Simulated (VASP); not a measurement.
# TaW in VASP: further runs

The runs below take TaW through relaxation of the atoms, with BLYP, PW91.

Program: VASP 6.6.1. These are calculated values, not measurements. Logs are shortened: lines on timing, memory, paths and dates and some standing lists are left out, and cuts for length are marked.

### Step 1. The structure

The cell holds a slab with vacuum, 6 atoms: a = 2.816 Å, b = 2.816 Å, c = 26.303 Å, α = 90.00°, β = 90.00°, γ = 110.04°.

### Step 2. Relaxation of the atoms, BLYP

File INCAR:

```
SYSTEM = TaW
PREC     = Accurate       ! precision mode
ENCUT    = 520            ! plane-wave cutoff, eV
EDIFF    = 1E-6           ! SCF threshold, eV
ISMEAR   = -1             ! smearing method
SIGMA    = 0.05           ! smearing width, eV
LREAL    = .False.        ! projectors in reciprocal space
LASPH    = .True.         ! aspherical terms in the spheres
NELM     = 80             ! most SCF steps
ALGO     = Normal         ! electronic algorithm
ISIF     = 2              ! what is computed and relaxed
LWAVE    = .False.        ! write WAVECAR
LCHARG   = .False.        ! write CHGCAR
LDIPOL   = .True.       
IDIPOL   = 3            
DIPOL    = 0.5 0.5 0.500
GGA      = B5             ! functional
ALDAX    = 1.0          
AGGAX    = 1.0          
AGGAC    = 1.0          
ALDAC    = 0.0          
IBRION   = 2              ! ionic algorithm
NSW      = 40             ! ionic steps
EDIFFG   = -0.01          ! ionic threshold
```

File KPOINTS:

```
regular mesh
0
Gamma
  7 7 1
  0 0 0
```

File POSCAR:

```
TaW
1.0
    2.8156310853      0.0000000000      0.0000000000
   -0.9649541523      2.6451166123      0.0000000000
    0.0000000000      0.0000000000     26.3034960250
W Ta
3 3
Selective dynamics
Direct
    0.5000000000      0.5000000000      0.2851332003  F F F
    0.5000000000      0.5000000000      0.4570266401  F F F
    0.5000000000      0.5000000000      0.6289200798  T T T
    0.0000000000      0.0000000000      0.3710799202  F F F
    0.0000000000      0.0000000000      0.5429733599  T T T
    0.0000000000      0.0000000000      0.7148667997  T T T
```

Potentials or basis: VASP PAW PBE potentials, release 64 (W_sv, Ta_pv).

The run is started by

```console
> cat potpaw_PBE.64/W_sv/POTCAR potpaw_PBE.64/Ta_pv/POTCAR > POTCAR
> mpirun -np 1 vasp_std > vasp.out
```

OUTCAR:

```text
SYSTEM = TaW
   PREC = Accurate
   ENCUT = 520
   EDIFF = 1E-6
   ISMEAR = -1
   LREAL = .False.
   LASPH = .True.
   NELM = 80
   ISIF = 2
   GGA = B5
   IBRION = 2
   NSW = 40
   EDIFFG = -0.01

 ion  position               nearest neighbor table
   1  0.500  0.500  0.285-   4 2.78   4 2.78   4 3.23   4 3.23
   2  0.500  0.500  0.457-   5 2.78   5 2.78   4 2.78   4 2.78   5 3.23   5 3.23   4 3.23   4 3.23

   3  0.500  0.500  0.629-   5 2.78   5 2.78   6 2.78   6 2.78   5 3.23   5 3.23   6 3.23   6 3.23

   4  0.000  0.000  0.371-   2 2.78   2 2.78   1 2.78   1 2.78   2 3.23   2 3.23   1 3.23   1 3.23

   5  0.000  0.000  0.543-   2 2.78   2 2.78   3 2.78   3 2.78   2 3.23   2 3.23   3 3.23   3 3.23

   6  0.000  0.000  0.715-   3 2.78   3 2.78   3 3.23   3 3.23

  LATTYP: Found a base centered orthorhombic cell.
 ALAT       =     3.2282575800
 B/A-ratio  =     1.4292697797
 C/A-ratio  =     8.1478925931

  Lattice vectors:

 A1 = (   2.8156310853,   0.0000000000,   0.0000000000)
 A2 = (  -0.9649541523,   2.6451166123,   0.0000000000)
 A3 = (   0.0000000000,   0.0000000000,  26.3034960250)

Analysis of symmetry for initial positions (statically):
=====================================================================
 Subroutine PRICEL returns:
 Original cell was already a primitive cell.

 Routine SETGRP: Setting up the symmetry group for a
 base centered orthorhombic supercell.

 Subroutine GETGRP returns: Found  4 space group operations
 (whereof  4 operations were pure point group operations)
 out of a pool of  8 trial point group operations.

The static configuration has the point symmetry C_2v.

Analysis of symmetry for dynamics (positions and initial velocities):
=====================================================================
 Subroutine PRICEL returns:
 Original cell was already a primitive cell.

 Routine SETGRP: Setting up the symmetry group for a
 base centered orthorhombic supercell.

 Subroutine GETGRP returns: Found  4 space group operations
 (whereof  4 operations were pure point group operations)
 out of a pool of  8 trial point group operations.

The dynamic configuration has the point symmetry C_2v.

Analysis of constrained symmetry for selective dynamics:
=====================================================================
 Subroutine PRICEL returns:
 Original cell was already a primitive cell.

 Routine SETGRP: Setting up the symmetry group for a
 base centered orthorhombic supercell.

 Subroutine GETGRP returns: Found  4 space group operations
 (whereof  4 operations were pure point group operations)
 out of a pool of  8 trial point group operations.

The constrained configuration has the point symmetry C_2v.

 Subroutine INISYM returns: Found  4 space group operations
 (whereof  4 operations are pure point group operations),
 and found     1 'primitive' translations

----------------------------------------------------------------------------------------

                                     Primitive cell

  volume of cell :     195.8998

  direct lattice vectors                    reciprocal lattice vectors
     2.815631085  0.000000000  0.000000000     0.355160165  0.129564524  0.000000000
    -0.964954152  2.645116612  0.000000000     0.000000000  0.378055166  0.000000000
     0.000000000  0.000000000 26.303496025     0.000000000  0.000000000  0.038017760

  length of vectors
     2.815631085  2.815631085 26.303496025     0.378055166  0.378055166  0.038017760

  position of ions in fractional coordinates (direct lattice)
     0.500000000  0.500000000  0.285133200
     0.500000000  0.500000000  0.457026640
     0.500000000  0.500000000  0.628920080
     0.000000000  0.000000000  0.371079920
     0.000000000  0.000000000  0.542973360
     0.000000000  0.000000000  0.714866800

  ion indices of the primitive-cell ions
   primitive index   ion index
                 1           1
                 2           2
                 3           3
                 4           4
                 5           5
                 6           6

----------------------------------------------------------------------------------------

 KPOINTS: regular mesh

Automatic generation of k-mesh.
 Grid dimensions read from file:
 generate k-points for:    7    7    1

 Generating k-lattice:

  Cartesian coordinates                     Fractional coordinates (reciprocal lattice)
     0.050737166  0.018509218  0.000000000     0.142857143  0.000000000  0.000000000
     0.000000000  0.054007881  0.000000000     0.000000000  0.142857143  0.000000000
     0.000000000  0.000000000  0.038017760     0.000000000  0.000000000  1.000000000

  Length of vectors
     0.054007881  0.054007881  0.038017760

  Shift w.r.t. Gamma in fractional coordinates (k-lattice)
     0.000000000  0.000000000  0.000000000

 Subroutine IBZKPT returns following result:
 ===========================================

 Found     16 irreducible k-points:

 Following reciprocal coordinates:
            Coordinates               Weight
  0.000000  0.000000  0.000000      1.000000
  0.142857 -0.000000  0.000000      4.000000
  0.285714 -0.000000  0.000000      4.000000
  0.428571 -0.000000  0.000000      4.000000
  0.142857  0.142857  0.000000      2.000000
  0.285714  0.142857  0.000000      4.000000
[... 8 lines left out ...]
  0.428571  0.428571  0.000000      2.000000
 -0.428571  0.428571  0.000000      2.000000
   k-points           NKPTS =     16   k-points in BZ     NKDIM =     16   number of bands    NBANDS=     45
   number of dos      NEDOS =    301   number of ions     NIONS =      6
   total plane-waves  NPLWV = 112896
   dimension x,y,z NGX =    24 NGY =   24 NGZ =  196
   dimension x,y,z NGXF=    48 NGYF=   48 NGZF=  392
   ions per type =               3   3
   NGX,Y,Z   is equivalent  to a cutoff of  14.17, 14.17, 12.39 a.u.
   NGXF,Y,Z  is equivalent  to a cutoff of  28.34, 28.34, 24.78 a.u.
 SYSTEM =  TaW
   PREC   = accura    normal or accurate (medium, high low for compatibility)
   ISTART =      0    job   : 0-new  1-cont  2-samecut
   ICHARG =      2    charge: 1-file 2-atom 10-const
   ISPIN  =      1    spin polarized calculation?
   LNONCOLLINEAR =      F non collinear calculations
   LSORBIT =      F    spin-orbit coupling
   LASPH  =      T    aspherical Exc in radial PAW
   ENCUT  =  520.0 eV  38.22 Ry    6.18 a.u.   5.24  5.24 48.91*2*pi/ulx,y,z
   NELM   =     80;   NELMIN=  2; NELMDL= -5     # of ELM steps
   EDIFF  = 0.1E-05   stopping-criterion for ELM
   LREAL  =      F    real-space projection
   EDIFFG = -.1E-01   stopping-criterion for IOM
   NSW    =     40    number of steps for IOM
   IBRION =      2    ionic relax: 0-MD 1-quasi-New 2-CG
   NFREE  =      1    steps in history (QN), initial steepest desc. (CG)
   ISIF   =      2    stress and relaxation
   ISYM   =      2    0-nonsym 1-usesym 2-fastsym
   POTIM  = 0.5000    time-step for ionic-motion
   TEBEG  =    0.0;   TEEND  =   0.0 temperature during run
   PSTRESS=    0.0 pullay stress
   NELECT =      75.0000    total number of electrons
   NUPDOWN=      -1.0000    fix difference up-down
   EMIN   =  10.00;   EMAX   =-10.00  energy-range for DOS
   EFERMI =   0.00;   METHOD = LEGACY
   ISMEAR =    -1;   SIGMA  =   0.05  broadening in eV -4-tet -1-fermi 0-gaus
   EFERMI_NEDOS =   21; number of points for ismear=-14 and -15
   IALGO  =     38    algorithm
   IMIX   =      4    mixing-type and parameters
     AMIX     =   0.40;   BMIX     =  1.00
     AMIX_MAG =   1.60;   BMIX_MAG =  1.00
  volume/ion in A,a.u.               =      32.65       220.33
  Fermi-wavevector in a.u.,A,eV,Ry     =   1.188732  2.246377 19.226167  1.413083
  Thomas-Fermi vector in A             =   2.324855
   LORBIT       =      0    0 simple, 1 ext, 2 COOP (PROOUT), +10 PAW based schemes
   GGA     = B5    functional components
   LHFCALC =     F    Hartree Fock is set to
   AEXX    =    0.0000 exact exchange contribution
   IVDW    =     0    specifies the selected vdW correction
   LEPSILON=     F    determine dielectric tensor
   LRPA    =     F    only Hartree local field effects (RPA)
 conjugate gradient relaxation of ions
 non-spin polarized calculation
  energy-cutoff  :      520.00
  volume of cell :      195.90
 maximum number of plane-waves:      5302
 NGX is ok and might be reduce to    24
   NGX = 11   NGY = 11   NGZ = 97

--------------------------------------- Ionic step        1  -------------------------------------------

 number of electron      75.0000005 magnetization

 Free energy of the ion-electron system (eV)
  ---------------------------------------------------
  ext. energy  EPLUGINS =         0.00000000
  ---------------------------------------------------
  free energy    TOTEN  =       -63.10736857 eV

  energy without entropy =      -63.07386690  energy(sigma->0) =      -63.09061774

------------------------ aborting loop because EDIFF is reached ----------------------------------------

  FORCE on cell =-STRESS in cart. coord.  units (eV):
  Direction    XX          YY          ZZ          XY          YZ          ZX
  --------------------------------------------------------------------------------------
  -------------------------------------------------------------------------------------
  Total        2.4261938      2.1220556      4.8301667     -0.4168493      0.0000000      0.0000000
  in kB       19.8427573     17.3553468     39.5037800     -3.4092246      0.0000000      0.0000000
  external PRESSURE =      25.5672947 kB  Pullay stress =       0.0000000 kB
[... 101 lines left out ...]
  FREE ENERGIE OF THE ION-ELECTRON SYSTEM (eV)
  ---------------------------------------------------
  free  energy   TOTEN  =       -63.1196015770 eV

  energy  without entropy=      -63.0860982496  energy(sigma->0) =      -63.10284991

 dipolmoment           0.000000      0.000000      0.017423 electrons x Angstroem

 vacuum level on the upper side and lower side of the slab       (xc-potential included)        -0.152        -0.000

[... ionic steps 4 to 8 ...]

--------------------------------------- Ionic step        9  -------------------------------------------

 number of electron      75.0000001 magnetization

------------------------ aborting loop because EDIFF is reached ----------------------------------------
[... 75 lines left out ...]
--------------------------------------- Ionic step       11  -------------------------------------------

 number of electron      75.0000001 magnetization

 dipolmoment           0.000000      0.000000     -0.006244 electrons x Angstroem

 Free energy of the ion-electron system (eV)
  ---------------------------------------------------
  ext. energy  EPLUGINS =         0.00000000
  ---------------------------------------------------
  free energy    TOTEN  =       -63.16027886 eV

  energy without entropy =      -63.12704752  energy(sigma->0) =      -63.14366319

 E-fermi :   2.4307     XC(G=0):  -7.2386

 val. band max:        2.4160655359   @ k =   0.0000   0.0000   0.0000
 cond. band min:       2.5791474797   @ k =   0.0000   0.0000   0.0000
 fundamental gap:      0.1630819438
 Fermi energy:         2.4307482963

 k-point     1 :       0.0000    0.0000    0.0000
  band No.  band energies     occupation
      1     -70.8339      2.00000
      2     -70.7705      2.00000
      3     -70.6259      2.00000
      4     -35.4268      2.00000
      5     -35.3021      2.00000
      6     -35.1792      2.00000
[... 757 lines left out ...]
     44       5.7905      0.00000
     45       6.9565      0.00000

------------------------ aborting loop because EDIFF is reached ----------------------------------------

 vacuum level on the upper side and lower side of the slab       (xc-potential included)        -0.130         0.004

  FORCE on cell =-STRESS in cart. coord.  units (eV):
  Direction    XX          YY          ZZ          XY          YZ          ZX
  --------------------------------------------------------------------------------------
  -------------------------------------------------------------------------------------
  Total        0.5634515      0.4322446      1.5906267     -0.1798311      0.0000000      0.0000000
  in kB        4.6082185      3.5351356     13.0090267     -1.4707586      0.0000000      0.0000000
  external PRESSURE =       7.0507936 kB  Pullay stress =       0.0000000 kB
[... 21 lines left out ...]
  FREE ENERGIE OF THE ION-ELECTRON SYSTEM (eV)
  ---------------------------------------------------
  free  energy   TOTEN  =       -63.1602788627 eV

  energy  without entropy=      -63.1270475174  energy(sigma->0) =      -63.14366319

 reached required accuracy - stopping structural energy minimisation

 vacuum level on the upper side and lower side of the slab         6.776         6.913
```

Wall time 44 min (1 thread of Intel Xeon Platinum 8559C (Emerald Rapids), shared host); peak memory 0.42 GiB.

What came out:

| Property | Result |
| --- | --- |
| Free energy | -63.1603 eV |
| Energy gained by relaxing | 8.8 meV/atom |
| Ionic steps | 11 |
| Band gap on the k mesh | none (metal or under the smearing width) |

The path:
```
step  energy change (eV)  largest force (eV/Å)  pressure (GPa)
   1              0.0000                0.5125            2.56
   2             -0.0102                0.5186            2.48
   3             -0.0122                0.5243            2.44
   4             -0.0212                0.5236            2.22
   5             -0.0410                0.5216            1.60
   6             -0.0497                0.6281            0.39
   7             -0.0512                0.5370            0.71
   8             -0.0528                0.6355            0.71
   9             -0.0529                0.6242            0.71
  10             -0.0529                0.6457            0.72
  11             -0.0529                0.6355            0.71
```

Final structure:
```cif
data_structure
_symmetry_space_group_name_H-M 'P 1'
_symmetry_Int_Tables_number 1
_cell_length_a 2.8156
_cell_length_b 2.8156
_cell_length_c 26.3035
_cell_angle_alpha 90.000
_cell_angle_beta 90.000
_cell_angle_gamma 110.042
_cell_volume 195.90
loop_
_atom_site_label
_atom_site_type_symbol
_atom_site_fract_x
_atom_site_fract_y
_atom_site_fract_z
_atom_site_occupancy
W1 W 0.50000 0.50000 0.28513 1
W2 W 0.50000 0.50000 0.45703 1
W3 W 0.50000 0.50000 0.63538 1
Ta1 Ta 0.00000 0.00000 0.37108 1
Ta2 Ta 0.00000 0.00000 0.54581 1
Ta3 Ta 0.00000 0.00000 0.72225 1
```

Caveat: the PAW data sets were made with another functional, which shifts forces and pressure a little.

### Step 3. Relaxation of the atoms, PW91

INCAR, as its differences from that of step 2:

```diff
@@ -16,7 +16,3 @@
 DIPOL    = 0.5 0.5 0.500
-GGA      = B5             ! functional
-ALDAX    = 1.0          
-AGGAX    = 1.0          
-AGGAC    = 1.0          
-ALDAC    = 0.0          
+GGA      = 91             ! functional
 IBRION   = 2              ! ionic algorithm
```

KPOINTS is that of step 2.

POSCAR is that of step 2.

Potentials or basis: VASP PAW PBE potentials, release 64 (W_sv, Ta_pv).

The run is started by

```console
> cat potpaw_PBE.64/W_sv/POTCAR potpaw_PBE.64/Ta_pv/POTCAR > POTCAR
> mpirun -np 1 vasp_std > vasp.out
```

It took 14 min on 1 thread of Intel Xeon Platinum 8559C (Emerald Rapids), shared host; peak memory 0.41 GiB.

The run converged. Its results:

| Item | Value |
| --- | --- |
| Free energy | -71.6327 eV |
| Energy gained by relaxing | 1.8 meV/atom |
| Ionic steps | 11 |
| Band gap on the k mesh | none (metal or under the smearing width) |

The path:
| step | energy change (eV) | largest force (eV/Å) | pressure (GPa) |
| --- | --- | --- | --- |
| 1 | 0.0000 | 0.5110 | -1.50 |
| 2 | -0.0072 | 0.5133 | -1.40 |
| 3 | -0.0072 | 0.5137 | -1.40 |
| 4 | -0.0079 | 0.5099 | -1.41 |
| 5 | -0.0087 | 0.5017 | -1.45 |
| 6 | -0.0094 | 0.5022 | -1.53 |
| 7 | -0.0106 | 0.5025 | -1.74 |
| 8 | -0.0094 | 0.5035 | -2.16 |
| 9 | -0.0107 | 0.5034 | -1.85 |
| 10 | -0.0107 | 0.5034 | -1.85 |
| 11 | -0.0107 | 0.5029 | -1.85 |

Final structure:
```cif
data_structure
_symmetry_space_group_name_H-M 'P 1'
_symmetry_Int_Tables_number 1
_cell_length_a 2.8156
_cell_length_b 2.8156
_cell_length_c 26.3035
_cell_angle_alpha 90.000
_cell_angle_beta 90.000
_cell_angle_gamma 110.042
_cell_volume 195.90
loop_
_atom_site_label
_atom_site_type_symbol
_atom_site_fract_x
_atom_site_fract_y
_atom_site_fract_z
_atom_site_occupancy
W1 W 0.50000 0.50000 0.28513 1
W2 W 0.50000 0.50000 0.45703 1
W3 W 0.50000 0.50000 0.63133 1
Ta1 Ta 0.00000 0.00000 0.37108 1
Ta2 Ta 0.00000 0.00000 0.54377 1
Ta3 Ta 0.00000 0.00000 0.71624 1
```

Levels at points of the mesh, in eV from the Fermi level:
```csv
k point,band 35,band 36,band 37,band 38,band 39,band 40
"(0.00, 0.00, 0.00)",-0.27,-0.09,0.01,0.09,0.12,0.60
```

Caveat: the PAW data sets were made with another functional, which shifts forces and pressure a little. Spin-orbit coupling is left out, which matters for the levels of Ta, W.
